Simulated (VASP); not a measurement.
# HfPbO3 (Pm-3m) in VASP: single point with r2SCAN

Aim: the single point of HfPbO3 with r2SCAN.

Everything below comes from runs of VASP 6.6.1. Logs are shortened: lines on timing, memory, paths and dates and some standing lists are left out, and cuts for length are marked.

## Step 1: The cell of the first run

The structure is cubic, space group Pm-3m (No. 221). The conventional cell has a = 4.155 Å, b = 4.155 Å, c = 4.155 Å, α = 90.00°, β = 90.00°, γ = 90.00°. Hf (site symmetry m-3m) has 6 O at 2.08 Å within 2.8 Å. Within 3.9 Å of Pb (site symmetry m-3m) lie 12 O at 2.94 Å and 8 Hf at 3.60 Å. Within 2.8 Å of O (site symmetry 4/mmm) lie 2 Hf at 2.08 Å.

## Step 2: Single point, r2SCAN

Contents of POSCAR:

```
HfPbO3
1.0
    4.1554810000      0.0000000000      0.0000000000
    0.0000000000      4.1554810000      0.0000000000
    0.0000000000      0.0000000000      4.1554810000
Hf Pb O
1 1 3
Direct
    0.5000000000      0.5000000000      0.5000000000
    0.0000000000      0.0000000000      0.0000000000
    0.0000000000      0.5000000000      0.5000000000
    0.5000000000      0.0000000000      0.5000000000
    0.5000000000      0.5000000000      0.0000000000
```

Contents of INCAR.step1:

```
ALGO = Normal
EDIFF = 1E-5
ENCUT = 660
GGA = PE
GGA_COMPAT = False
ISMEAR = 0
LASPH = True
LCHARG = False
LREAL = False
LWAVE = True
NBANDS = 29
NELM = 120
PREC = Accurate
SIGMA = 0.02
```

Contents of INCAR.step2:

```
ALGO = Normal
EDIFF = 1E-6
ENCUT = 660
GGA_COMPAT = False
ISIF = 2
ISMEAR = 0
ISTART = 1
LASPH = True
LCHARG = False
LMIXTAU = True
LREAL = False
LWAVE = False
METAGGA = R2SCAN
NBANDS = 29
NELM = 120
PREC = Accurate
SIGMA = 0.02
```

Contents of KPOINTS:

```
k-points
0
Gamma
  6 6 6
```

Potentials or basis: VASP PAW PBE potentials, release 64 (Hf_pv, Pb_d, O).

The run is started by

```console
> cat potpaw_PBE.64/Hf_pv/POTCAR potpaw_PBE.64/Pb_d/POTCAR potpaw_PBE.64/O/POTCAR > POTCAR
> cp INCAR.step1 INCAR
> mpirun -np 1 vasp_std > vasp.out
> cp INCAR.step2 INCAR
> mpirun -np 1 vasp_std > vasp.out
```

OUTCAR:

```text
EDIFF = 1E-6
   ENCUT = 660
   ISIF = 2
   ISMEAR = 0
   ISTART = 1
   LASPH = True
   LREAL = False
   METAGGA = R2SCAN
   NELM = 120
   PREC = Accurate

 ion  position               nearest neighbor table
   1  0.500  0.500  0.500-   3 2.08   4 2.08   5 2.08   5 2.08   4 2.08   3 2.08   2 3.60   2 3.60
                             2 3.60   2 3.60   2 3.60   2 3.60   2 3.60   2 3.60
   2  0.000  0.000  0.000-   3 2.94   4 2.94   5 2.94   3 2.94   4 2.94   3 2.94   5 2.94   3 2.94
                             4 2.94   5 2.94   4 2.94   5 2.94   1 3.60   1 3.60   1 3.60   1 3.60
   3  0.000  0.500  0.500-   1 2.08   1 2.08   2 2.94   2 2.94   2 2.94   2 2.94
   4  0.500  0.000  0.500-   1 2.08   1 2.08   2 2.94   2 2.94   2 2.94   2 2.94
   5  0.500  0.500  0.000-   1 2.08   1 2.08   2 2.94   2 2.94   2 2.94   2 2.94

  LATTYP: Found a simple cubic cell.
 ALAT       =     4.1554810000

  Lattice vectors:

 A1 = (   4.1554810000,   0.0000000000,   0.0000000000)
 A2 = (   0.0000000000,   4.1554810000,   0.0000000000)
 A3 = (   0.0000000000,   0.0000000000,   4.1554810000)

Analysis of symmetry for initial positions (statically):
=====================================================================
 Subroutine PRICEL returns:
 Original cell was already a primitive cell.

 Routine SETGRP: Setting up the symmetry group for a
 simple cubic supercell.

 Subroutine GETGRP returns: Found 48 space group operations
 (whereof 48 operations were pure point group operations)
 out of a pool of 48 trial point group operations.

The static configuration has the point symmetry O_h .

Analysis of symmetry for dynamics (positions and initial velocities):
=====================================================================
 Subroutine PRICEL returns:
 Original cell was already a primitive cell.

 Routine SETGRP: Setting up the symmetry group for a
 simple cubic supercell.

 Subroutine GETGRP returns: Found 48 space group operations
 (whereof 48 operations were pure point group operations)
 out of a pool of 48 trial point group operations.

The dynamic configuration has the point symmetry O_h .

 Subroutine INISYM returns: Found 48 space group operations
 (whereof 48 operations are pure point group operations),
 and found     1 'primitive' translations

----------------------------------------------------------------------------------------

                                     Primitive cell

  volume of cell :      71.7569

  direct lattice vectors                    reciprocal lattice vectors
     4.155481000  0.000000000  0.000000000     0.240646029  0.000000000  0.000000000
     0.000000000  4.155481000  0.000000000     0.000000000  0.240646029  0.000000000
     0.000000000  0.000000000  4.155481000     0.000000000  0.000000000  0.240646029

  length of vectors
     4.155481000  4.155481000  4.155481000     0.240646029  0.240646029  0.240646029

  position of ions in fractional coordinates (direct lattice)
     0.500000000  0.500000000  0.500000000
     0.000000000  0.000000000  0.000000000
     0.000000000  0.500000000  0.500000000
     0.500000000  0.000000000  0.500000000
     0.500000000  0.500000000  0.000000000

  ion indices of the primitive-cell ions
   primitive index   ion index
                 1           1
                 2           2
                 3           3
                 4           4
                 5           5

----------------------------------------------------------------------------------------

 KPOINTS: k-points

Automatic generation of k-mesh.
 Grid dimensions read from file:
 generate k-points for:    6    6    6

 Generating k-lattice:

  Cartesian coordinates                     Fractional coordinates (reciprocal lattice)
     0.040107671  0.000000000  0.000000000     0.166666667  0.000000000  0.000000000
     0.000000000  0.040107671  0.000000000     0.000000000  0.166666667  0.000000000
     0.000000000  0.000000000  0.040107671     0.000000000  0.000000000  0.166666667

  Length of vectors
     0.040107671  0.040107671  0.040107671

  Shift w.r.t. Gamma in fractional coordinates (k-lattice)
     0.000000000  0.000000000  0.000000000

 Subroutine IBZKPT returns following result:
 ===========================================

 Found     20 irreducible k-points:

 Following reciprocal coordinates:
            Coordinates               Weight
  0.000000  0.000000  0.000000      1.000000
  0.166667  0.000000  0.000000      6.000000
  0.333333  0.000000  0.000000      6.000000
  0.500000  0.000000  0.000000      3.000000
  0.166667  0.166667  0.000000     12.000000
  0.333333  0.166667  0.000000     24.000000
[... 12 lines left out ...]
  0.500000  0.500000  0.333333      6.000000
  0.500000  0.500000  0.500000      1.000000
   k-points           NKPTS =     20   k-points in BZ     NKDIM =     20   number of bands    NBANDS=     29
   number of dos      NEDOS =    301   number of ions     NIONS =      5
   total plane-waves  NPLWV =  46656
   dimension x,y,z NGX =    36 NGY =   36 NGZ =   36
   dimension x,y,z NGXF=    72 NGYF=   72 NGZF=   72
   ions per type =               1   1   3
   NGX,Y,Z   is equivalent  to a cutoff of  14.40, 14.40, 14.40 a.u.
   NGXF,Y,Z  is equivalent  to a cutoff of  28.80, 28.80, 28.80 a.u.
 SYSTEM =  unknown system
   PREC   = accura    normal or accurate (medium, high low for compatibility)
   ISTART =      1    job   : 0-new  1-cont  2-samecut
   ICHARG =      0    charge: 1-file 2-atom 10-const
   ISPIN  =      1    spin polarized calculation?
   LNONCOLLINEAR =      F non collinear calculations
   LSORBIT =      F    spin-orbit coupling
   LASPH  =      T    aspherical Exc in radial PAW
   ENCUT  =  660.0 eV  48.51 Ry    6.96 a.u.   8.70  8.70  8.70*2*pi/ulx,y,z
   NELM   =    120;   NELMIN=  2; NELMDL=  0     # of ELM steps
   EDIFF  = 0.1E-05   stopping-criterion for ELM
   LREAL  =      F    real-space projection
   EDIFFG = 0.1E-04   stopping-criterion for IOM
   NSW    =      0    number of steps for IOM
   IBRION =     -1    ionic relax: 0-MD 1-quasi-New 2-CG
   NFREE  =      0    steps in history (QN), initial steepest desc. (CG)
   ISIF   =      2    stress and relaxation
   ISYM   =      2    0-nonsym 1-usesym 2-fastsym
   POTIM  = 0.5000    time-step for ionic-motion
   TEBEG  =    0.0;   TEEND  =   0.0 temperature during run
   PSTRESS=    0.0 pullay stress
   NELECT =      42.0000    total number of electrons
   NUPDOWN=      -1.0000    fix difference up-down
   EMIN   =  10.00;   EMAX   =-10.00  energy-range for DOS
   EFERMI =   0.00;   METHOD = LEGACY
   ISMEAR =     0;   SIGMA  =   0.02  broadening in eV -4-tet -1-fermi 0-gaus
   EFERMI_NEDOS =   21; number of points for ismear=-14 and -15
   IALGO  =     38    algorithm
   IMIX   =      4    mixing-type and parameters
     AMIX     =   0.40;   BMIX     =  1.00
     AMIX_MAG =   1.60;   BMIX_MAG =  1.00
  volume/ion in A,a.u.               =      14.35        96.85
  Fermi-wavevector in a.u.,A,eV,Ry     =   1.369420  2.587828 25.515152  1.875311
  Thomas-Fermi vector in A             =   2.495297
   LORBIT       =      0    0 simple, 1 ext, 2 COOP (PROOUT), +10 PAW based schemes
   METAGGA = R2SCAN    functional components
   LHFCALC =     F    Hartree Fock is set to
   AEXX    =    0.0000 exact exchange contribution
   IVDW    =     0    specifies the selected vdW correction
   LEPSILON=     F    determine dielectric tensor
   LRPA    =     F    only Hartree local field effects (RPA)
 non-spin polarized calculation
 Gauss-broadening in eV      SIGMA  =   0.02
  energy-cutoff  :      660.00
  volume of cell :       71.76
 maximum number of plane-waves:      2800
 NGX is ok and might be reduce to    36
   NGX = 17   NGY = 17   NGZ = 17

 number of electron      41.9999996 magnetization

 Free energy of the ion-electron system (eV)
  ---------------------------------------------------
  ext. energy  EPLUGINS =         0.00000000
  ---------------------------------------------------
  free energy    TOTEN  =      -133.33447846 eV

  energy without entropy =     -133.33447846  energy(sigma->0) =     -133.33447846

 E-fermi :   3.8317     XC(G=0): -11.5897

 val. band max:        3.6838721587   @ k =   0.5000   0.5000   0.0000
 cond. band min:       6.5612753862   @ k =   0.5000   0.0000   0.0000
 fundamental gap:      2.8774032274
 Fermi energy:         3.8317399181

 k-point     1 :       0.0000    0.0000    0.0000
  band No.  band energies     occupation
      1     -26.0449      2.00000
      2     -26.0449      2.00000
      3     -26.0449      2.00000
      4     -14.3458      2.00000
      5     -13.6538      2.00000
      6     -13.6538      2.00000
[... 21 lines left out ...]
     28      12.5587      0.00000
     29      12.5587      0.00000

 k-point     2 :       0.1667    0.0000    0.0000
  band No.  band energies     occupation
      1     -26.0831      2.00000
      2     -26.0439      2.00000
      3     -26.0439      2.00000
      4     -14.2355      2.00000
      5     -13.6261      2.00000
      6     -13.5288      2.00000
[... 21 lines left out ...]
     28      12.6373      0.00000
     29      13.4698      0.00000

 k-point     3 :       0.3333    0.0000    0.0000
  band No.  band energies     occupation
      1     -26.1579      2.00000
      2     -26.0419      2.00000
      3     -26.0419      2.00000
      4     -14.0739      2.00000
      5     -13.5657      2.00000
      6     -13.2065      2.00000
[... 21 lines left out ...]
     28      12.7420      0.00000
     29      14.4680      0.00000

 k-point     4 :       0.5000    0.0000    0.0000
  band No.  band energies     occupation
      1     -26.1945      2.00000
      2     -26.0409      2.00000
      3     -26.0409      2.00000
      4     -14.0144      2.00000
      5     -13.5323      2.00000
      6     -13.0257      2.00000
[... 469 lines left out ...]
     28      15.4652      0.00000
     29      16.3487      0.00000

 k-point    19 :       0.5000    0.5000    0.3333
  band No.  band energies     occupation
      1     -26.1860      2.00000
      2     -26.1860      2.00000
      3     -26.1487      2.00000
      4     -13.3171      2.00000
      5     -13.0853      2.00000
      6     -13.0853      2.00000
[... 21 lines left out ...]
     28      15.0299      0.00000
     29      16.1297      0.00000

 k-point    20 :       0.5000    0.5000    0.5000
  band No.  band energies     occupation
      1     -26.1849      2.00000
      2     -26.1849      2.00000
      3     -26.1849      2.00000
      4     -13.1377      2.00000
      5     -13.1377      2.00000
      6     -13.1377      2.00000
[... 21 lines left out ...]
     28      15.0118      0.00000
     29      15.0118      0.00000

------------------------ aborting loop because EDIFF is reached ----------------------------------------

  FORCE on cell =-STRESS in cart. coord.  units (eV):
  Direction    XX          YY          ZZ          XY          YZ          ZX
  --------------------------------------------------------------------------------------
  -------------------------------------------------------------------------------------
  Total       -2.1563089     -2.1563089     -2.1563089      0.0000000      0.0000000      0.0000000
  in kB      -48.1457169    -48.1457169    -48.1457169      0.0000000      0.0000000      0.0000000
  external PRESSURE =     -48.1457169 kB  Pullay stress =       0.0000000 kB

 VOLUME and BASIS-vectors are now :
 -----------------------------------------------------------------------------
  energy-cutoff  :      660.00
  volume of cell :       71.76
      direct lattice vectors                 reciprocal lattice vectors
     4.155481000  0.000000000  0.000000000     0.240646029  0.000000000  0.000000000
     0.000000000  4.155481000  0.000000000     0.000000000  0.240646029  0.000000000
     0.000000000  0.000000000  4.155481000     0.000000000  0.000000000  0.240646029

 POSITION                                       TOTAL-FORCE (eV/Angst)
 -----------------------------------------------------------------------------------
      2.07774      2.07774      2.07774         0.000000      0.000000      0.000000
      0.00000      0.00000      0.00000         0.000000      0.000000      0.000000
      0.00000      2.07774      2.07774         0.000000      0.000000      0.000000
      2.07774      0.00000      2.07774         0.000000      0.000000      0.000000
      2.07774      2.07774      0.00000         0.000000      0.000000      0.000000
 -----------------------------------------------------------------------------------
    total drift:                                0.000000      0.000000      0.000000

  FREE ENERGIE OF THE ION-ELECTRON SYSTEM (eV)
  ---------------------------------------------------
  free  energy   TOTEN  =      -133.3344784607 eV

  energy  without entropy=     -133.3344784607  energy(sigma->0) =     -133.33447846
```

It took 3.5 min on 1 thread of Intel Xeon 8481C, shared host; peak memory 0.26 GiB.

Results:

| Item | Value |
| --- | --- |
| Free energy | -133.3345 eV |
| Pressure | -4.8 GPa |
| Band gap on the k mesh | 2.88 eV (least direct gap 2.93 eV) |

Levels at points of the mesh, in eV from the valence-band top:
| k point | band 18 | band 19 | band 20 | band 21 | band 22 | band 23 | band 24 | band 25 |
| --- | --- | --- | --- | --- | --- | --- | --- | --- |
| (0.00, 0.00, 0.00) | -1.01 | -0.54 | -0.54 | -0.54 | 4.73 | 4.73 | 4.73 | 6.99 |
| (0.50, 0.00, 0.00) | -1.24 | -0.56 | -0.56 | -0.05 | 2.88 | 4.79 | 5.71 | 5.71 |
| (0.50, 0.50, 0.00) | -2.02 | -1.55 | -1.13 | 0.00 | 4.88 | 4.93 | 4.93 | 7.01 |
| (0.50, 0.50, 0.50) | -3.95 | -0.02 | -0.02 | -0.02 | 6.24 | 6.24 | 6.24 | 8.49 |

Caveat: the cell stands under tension; the PAW data sets were made with another functional, which shifts forces and pressure a little; spin-orbit coupling is left out, which moves the levels of the heavy elements.
